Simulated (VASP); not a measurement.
LuSi2: electric field gradients with PBEsol

The system is LuSi2.

```xyz
3
Lattice="3.8236 0.0000 0.0000 -1.9118 3.3113 0.0000 0.0000 0.0000 4.1294" Properties=species:S:1:pos:R:3 pbc="T T T"
Lu    0.0000    0.0000    0.0000
Si    0.0000    2.2075    2.0647
Si    1.9118    1.1038    2.0647
```

- Program: VASP 6.6.1
- Task: electric field gradients
- Functional: PBEsol
- Potentials or basis: VASP PAW PBE potentials, release 64 (Lu, Si)
- Cutoff: 520 eV
- k mesh: 13 × 13 × 10
- Occupations: fermi-dirac, width 0.05 eV
- Spin: no spin polarisation
- Dipole correction: no
- Further INCAR settings: ALGO = Normal; EDIFF = 1e-08; NBANDS = 24

```json
{"Pressure": "5.4 GPa", "Band gap on the k mesh": "zero (an odd number of electrons rules out a gap without spin polarisation)", "Largest electric field gradient by atom": "Lu -17.9; Si +3.5 V/Å²"}
```

Stress tensor (GPa, compression positive):
```
12.37  0.00  0.00
 0.00 12.37  0.00
 0.00  0.00 -8.66
```

Levels at points of the mesh, in eV from the Fermi level:
```csv
k point,band 12,band 13,band 14,band 15,band 16,band 17,band 18,band 19,band 20,band 21
"(0.00, 0.00, 0.00)",-5.25,-3.38,-3.38,-3.35,-2.32,0.28,1.15,1.15,2.74,2.74
"(0.00, 0.00, 0.50)",-5.27,-5.25,-2.55,-2.55,-0.89,-0.89,0.74,0.74,1.20,2.34
```

Electric field gradients, principal values (V/Å²):
| atom | least | middle | greatest (by size) |
| --- | --- | --- | --- |
| 1 Lu | 8.970 | 8.972 | -17.943 |
| 2 Si | -1.728 | -1.728 | 3.456 |
| 3 Si | -1.728 | -1.728 | 3.456 |

Run time: 5.2 min on 1 thread of Intel Xeon 8259CL, with other jobs on the host, peak memory 0.29 GiB.

Caveat: the cell stands under pressure; without QUAD_EFG the Cq values of the log hold for a quadrupole moment of 1 mb, not for the nuclei; the PAW data sets were made with another functional, which shifts forces and pressure a little; spin-orbit coupling is left out, which moves the levels of the heavy elements.
